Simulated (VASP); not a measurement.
# Ge3Pd (Pm-3m) in VASP: reference runs

Aim: a first look at Ge3Pd with PBEsol, on the cell as given and on a disturbed one.

Program: VASP 6.6.1. These are calculated values, not measurements. Logs are shortened: lines on timing, memory, paths and dates and some standing lists are left out, and cuts for length are marked.

**1. The structure**

The structure is cubic, space group Pm-3m (No. 221). Conventional cell: a = 4.142 Å, b = 4.142 Å, c = 4.142 Å, α = 90.00°, β = 90.00°, γ = 90.00°. Around Pd (site symmetry m-3m) lie 12 Ge at 2.93 Å. Around Ge (site symmetry 4/mmm) lie 4 Pd at 2.93 Å and 8 Ge at 2.93 Å.

The cell comes from a database or a generator and needn't be the stable form of this composition.

**2. Single point, PBEsol**

Input file INCAR:

```
PREC = Accurate ; ENCUT = 520
EDIFF = 1E-7 ; ISMEAR = -1
SIGMA = 0.05 ; LREAL = F
LASPH = T ; NELM = 60
ALGO = Normal ; ISIF = 2
LWAVE = F ; LCHARG = F
GGA = PS ; NBANDS = 34
```

Input file KPOINTS:

```
Automatic mesh
0
Gamma
  7 7 7
```

Input file POSCAR:

```
Ge3Pd
1.0
    4.1420230000      0.0000000000      0.0000000000
    0.0000000000      4.1420230000      0.0000000000
    0.0000000000      0.0000000000      4.1420230000
Pd Ge
1 3
Direct
    0.0000000000      0.0000000000      0.0000000000
    0.5000000000      0.5000000000      0.0000000000
    0.5000000000      0.0000000000      0.5000000000
    0.0000000000      0.5000000000      0.5000000000
```

Potentials or basis: VASP PAW PBE potentials, release 64 (Pd, Ge_d).

On the command line:

```bash
cat potpaw_PBE.64/Pd/POTCAR potpaw_PBE.64/Ge_d/POTCAR > POTCAR
mpirun -np 1 vasp_std > vasp.out
```

OUTCAR:

```text
PREC = Accurate
   ENCUT = 520
   EDIFF = 1E-7
   ISMEAR = -1
   LREAL = F
   LASPH = T
   NELM = 60
   ISIF = 2
   GGA = PS

 ion  position               nearest neighbor table
   1  0.000  0.000  0.000-   2 2.93   3 2.93   4 2.93   3 2.93   4 2.93   2 2.93   4 2.93   4 2.93
                             2 2.93   3 2.93   3 2.93   2 2.93
   2  0.500  0.500  0.000-   1 2.93   1 2.93   1 2.93   1 2.93
   3  0.500  0.000  0.500-   1 2.93   1 2.93   1 2.93   1 2.93
   4  0.000  0.500  0.500-   1 2.93   1 2.93   1 2.93   1 2.93

  LATTYP: Found a simple cubic cell.
 ALAT       =     4.1420230000

  Lattice vectors:

 A1 = (   4.1420230000,   0.0000000000,   0.0000000000)
 A2 = (   0.0000000000,   4.1420230000,   0.0000000000)
 A3 = (   0.0000000000,   0.0000000000,   4.1420230000)

Analysis of symmetry for initial positions (statically):
=====================================================================
 Subroutine PRICEL returns:
 Original cell was already a primitive cell.

 Routine SETGRP: Setting up the symmetry group for a
 simple cubic supercell.

 Subroutine GETGRP returns: Found 48 space group operations
 (whereof 48 operations were pure point group operations)
 out of a pool of 48 trial point group operations.

The static configuration has the point symmetry O_h .

Analysis of symmetry for dynamics (positions and initial velocities):
=====================================================================
 Subroutine PRICEL returns:
 Original cell was already a primitive cell.

 Routine SETGRP: Setting up the symmetry group for a
 simple cubic supercell.

 Subroutine GETGRP returns: Found 48 space group operations
 (whereof 48 operations were pure point group operations)
 out of a pool of 48 trial point group operations.

The dynamic configuration has the point symmetry O_h .

 Subroutine INISYM returns: Found 48 space group operations
 (whereof 48 operations are pure point group operations),
 and found     1 'primitive' translations

----------------------------------------------------------------------------------------

                                     Primitive cell

  volume of cell :      71.0620

  direct lattice vectors                    reciprocal lattice vectors
     4.142023000  0.000000000  0.000000000     0.241427921  0.000000000  0.000000000
     0.000000000  4.142023000  0.000000000     0.000000000  0.241427921  0.000000000
     0.000000000  0.000000000  4.142023000     0.000000000  0.000000000  0.241427921

  length of vectors
     4.142023000  4.142023000  4.142023000     0.241427921  0.241427921  0.241427921

  position of ions in fractional coordinates (direct lattice)
     0.000000000  0.000000000  0.000000000
     0.500000000  0.500000000  0.000000000
     0.500000000  0.000000000  0.500000000
     0.000000000  0.500000000  0.500000000

  ion indices of the primitive-cell ions
   primitive index   ion index
                 1           1
                 2           2
                 3           3
                 4           4

----------------------------------------------------------------------------------------

 KPOINTS: Automatic mesh

Automatic generation of k-mesh.
 Grid dimensions read from file:
 generate k-points for:    7    7    7

 Generating k-lattice:

  Cartesian coordinates                     Fractional coordinates (reciprocal lattice)
     0.034489703  0.000000000  0.000000000     0.142857143  0.000000000  0.000000000
     0.000000000  0.034489703  0.000000000     0.000000000  0.142857143  0.000000000
     0.000000000  0.000000000  0.034489703     0.000000000  0.000000000  0.142857143

  Length of vectors
     0.034489703  0.034489703  0.034489703

  Shift w.r.t. Gamma in fractional coordinates (k-lattice)
     0.000000000  0.000000000  0.000000000

 Subroutine IBZKPT returns following result:
 ===========================================

 Found     20 irreducible k-points:

 Following reciprocal coordinates:
            Coordinates               Weight
  0.000000  0.000000  0.000000      1.000000
  0.142857  0.000000  0.000000      6.000000
  0.285714  0.000000  0.000000      6.000000
  0.428571  0.000000  0.000000      6.000000
  0.142857  0.142857  0.000000     12.000000
  0.285714  0.142857  0.000000     24.000000
[... 12 lines left out ...]
  0.428571  0.428571  0.285714     24.000000
  0.428571  0.428571  0.428571      8.000000
   k-points           NKPTS =     20   k-points in BZ     NKDIM =     20   number of bands    NBANDS=     34
   number of dos      NEDOS =    301   number of ions     NIONS =      4
   total plane-waves  NPLWV =  32768
   dimension x,y,z NGX =    32 NGY =   32 NGZ =   32
   dimension x,y,z NGXF=    64 NGYF=   64 NGZF=   64
   ions per type =               1   3
   NGX,Y,Z   is equivalent  to a cutoff of  12.84, 12.84, 12.84 a.u.
   NGXF,Y,Z  is equivalent  to a cutoff of  25.69, 25.69, 25.69 a.u.
 SYSTEM =  unknown system
   PREC   = accura    normal or accurate (medium, high low for compatibility)
   ISTART =      0    job   : 0-new  1-cont  2-samecut
   ICHARG =      2    charge: 1-file 2-atom 10-const
   ISPIN  =      1    spin polarized calculation?
   LNONCOLLINEAR =      F non collinear calculations
   LSORBIT =      F    spin-orbit coupling
   LASPH  =      T    aspherical Exc in radial PAW
   ENCUT  =  520.0 eV  38.22 Ry    6.18 a.u.   7.70  7.70  7.70*2*pi/ulx,y,z
   NELM   =     60;   NELMIN=  2; NELMDL= -5     # of ELM steps
   EDIFF  = 0.1E-06   stopping-criterion for ELM
   LREAL  =      F    real-space projection
   EDIFFG = 0.1E-05   stopping-criterion for IOM
   NSW    =      0    number of steps for IOM
   IBRION =     -1    ionic relax: 0-MD 1-quasi-New 2-CG
   NFREE  =      0    steps in history (QN), initial steepest desc. (CG)
   ISIF   =      2    stress and relaxation
   ISYM   =      2    0-nonsym 1-usesym 2-fastsym
   POTIM  = 0.5000    time-step for ionic-motion
   TEBEG  =    0.0;   TEEND  =   0.0 temperature during run
   PSTRESS=    0.0 pullay stress
   NELECT =      52.0000    total number of electrons
   NUPDOWN=      -1.0000    fix difference up-down
   EMIN   =  10.00;   EMAX   =-10.00  energy-range for DOS
   EFERMI =   0.00;   METHOD = LEGACY
   ISMEAR =    -1;   SIGMA  =   0.05  broadening in eV -4-tet -1-fermi 0-gaus
   EFERMI_NEDOS =   21; number of points for ismear=-14 and -15
   IALGO  =     38    algorithm
   IMIX   =      4    mixing-type and parameters
     AMIX     =   0.40;   BMIX     =  1.00
     AMIX_MAG =   1.60;   BMIX_MAG =  1.00
  volume/ion in A,a.u.               =      17.77       119.89
  Fermi-wavevector in a.u.,A,eV,Ry     =   1.475243  2.787804 29.610913  2.176341
  Thomas-Fermi vector in A             =   2.589916
   LORBIT       =      0    0 simple, 1 ext, 2 COOP (PROOUT), +10 PAW based schemes
   GGA     = PS    functional components
   LHFCALC =     F    Hartree Fock is set to
   AEXX    =    0.0000 exact exchange contribution
   IVDW    =     0    specifies the selected vdW correction
   LEPSILON=     F    determine dielectric tensor
   LRPA    =     F    only Hartree local field effects (RPA)
 non-spin polarized calculation
  energy-cutoff  :      520.00
  volume of cell :       71.06
 maximum number of plane-waves:      1935
 NGX is ok and might be reduce to    32
   NGX = 15   NGY = 15   NGZ = 15

 number of electron      52.0000056 magnetization

 Free energy of the ion-electron system (eV)
  ---------------------------------------------------
  ext. energy  EPLUGINS =         0.00000000
  ---------------------------------------------------
  free energy    TOTEN  =       -20.57476551 eV

  energy without entropy =      -20.55722659  energy(sigma->0) =      -20.56599605

 E-fermi :   7.3954     XC(G=0): -11.8603

 val. band max:        7.3673503717   @ k =   0.4286   0.4286   0.1429
 cond. band min:       7.4024265794   @ k =   0.4286   0.0000   0.0000
 fundamental gap:      0.0350762076
 Fermi energy:         7.3954495780

 k-point     1 :       0.0000    0.0000    0.0000
  band No.  band energies     occupation
      1     -17.2886      2.00000
      2     -17.2886      2.00000
      3     -17.2886      2.00000
      4     -17.2778      2.00000
      5     -17.2242      2.00000
      6     -17.2242      2.00000
[... 26 lines left out ...]
     33      12.9949      0.00000
     34      16.4022      0.00000

 k-point     2 :       0.1429    0.0000    0.0000
  band No.  band energies     occupation
      1     -17.2875      2.00000
      2     -17.2807      2.00000
      3     -17.2807      2.00000
      4     -17.2725      2.00000
      5     -17.2234      2.00000
      6     -17.2196      2.00000
[... 26 lines left out ...]
     33      12.4694      0.00000
     34      16.3970      0.00000

 k-point     3 :       0.2857    0.0000    0.0000
  band No.  band energies     occupation
      1     -17.2848      2.00000
      2     -17.2584      2.00000
      3     -17.2583      2.00000
      4     -17.2583      2.00000
      5     -17.2214      2.00000
      6     -17.2072      2.00000
[... 26 lines left out ...]
     33      12.5316      0.00000
     34      16.3843      0.00000

 k-point     4 :       0.4286    0.0000    0.0000
  band No.  band energies     occupation
      1     -17.2825      2.00000
      2     -17.2430      2.00000
      3     -17.2262      2.00000
      4     -17.2262      2.00000
      5     -17.2188      2.00000
      6     -17.1950      2.00000
[... 26 lines left out ...]
     33      13.8414      0.00000
     34      16.3440      0.00000

 k-point     5 :       0.1429    0.1429    0.0000
  band No.  band energies     occupation
      1     -17.2817      2.00000
      2     -17.2774      2.00000
      3     -17.2758      2.00000
      4     -17.2659      2.00000
      5     -17.2209      2.00000
      6     -17.2164      2.00000
[... 473 lines left out ...]
 k-point    18 :       0.4286    0.2857    0.2857
  band No.  band energies     occupation
      1     -17.2555      2.00000
      2     -17.2416      2.00000
      3     -17.2372      2.00000
      4     -17.2284      2.00000
      5     -17.2207      2.00000
      6     -17.2176      2.00000
[... 26 lines left out ...]
     33      14.1601      0.00000
     34      16.2898      0.00000

 k-point    19 :       0.4286    0.4286    0.2857
  band No.  band energies     occupation
      1     -17.2493      2.00000
      2     -17.2407      2.00000
      3     -17.2397      2.00000
      4     -17.2344      2.00000
      5     -17.2263      2.00000
      6     -17.2237      2.00000
[... 26 lines left out ...]
     33      14.8593      0.00000
     34      17.6588      0.00000

 k-point    20 :       0.4286    0.4286    0.4286
  band No.  band energies     occupation
      1     -17.2501      2.00000
      2     -17.2446      2.00000
      3     -17.2446      2.00000
      4     -17.2353      2.00000
      5     -17.2353      2.00000
      6     -17.2306      2.00000
[... 26 lines left out ...]
     33      14.8786      0.00000
     34      19.0875      0.00000

------------------------ aborting loop because EDIFF is reached ----------------------------------------

  FORCE on cell =-STRESS in cart. coord.  units (eV):
  Direction    XX          YY          ZZ          XY          YZ          ZX
  --------------------------------------------------------------------------------------
  -------------------------------------------------------------------------------------
  Total       -2.0746618     -2.0746618     -2.0746618      0.0000000      0.0000000     -0.0000000
  in kB      -46.7757084    -46.7757084    -46.7757084      0.0000000      0.0000000     -0.0000000
  external PRESSURE =     -46.7757084 kB  Pullay stress =       0.0000000 kB

 VOLUME and BASIS-vectors are now :
 -----------------------------------------------------------------------------
  energy-cutoff  :      520.00
  volume of cell :       71.06
      direct lattice vectors                 reciprocal lattice vectors
     4.142023000  0.000000000  0.000000000     0.241427921  0.000000000  0.000000000
     0.000000000  4.142023000  0.000000000     0.000000000  0.241427921  0.000000000
     0.000000000  0.000000000  4.142023000     0.000000000  0.000000000  0.241427921

 POSITION                                       TOTAL-FORCE (eV/Angst)
 -----------------------------------------------------------------------------------
      0.00000      0.00000      0.00000         0.000000      0.000000      0.000000
      2.07101      2.07101      0.00000         0.000000      0.000000      0.000000
      2.07101      0.00000      2.07101         0.000000      0.000000      0.000000
      0.00000      2.07101      2.07101         0.000000      0.000000      0.000000
 -----------------------------------------------------------------------------------
    total drift:                                0.000000     -0.000000     -0.000000

  FREE ENERGIE OF THE ION-ELECTRON SYSTEM (eV)
  ---------------------------------------------------
  free  energy   TOTEN  =       -20.5747655054 eV

  energy  without entropy=      -20.5572265869  energy(sigma->0) =      -20.56599605
```

Run time: 19 s. Hardware: 1 thread of Intel Xeon 6975P-C (Granite Rapids), shared host; peak memory 0.19 GiB.

What came out:

| Property | Result |
| --- | --- |
| Free energy | -20.5748 eV |
| Pressure | -4.7 GPa |
| Band gap on the k mesh | none (metal or under the smearing width) |

Caveat: the PAW data sets were made with another functional, which shifts forces and pressure a little.

[end of part 1 of 2]
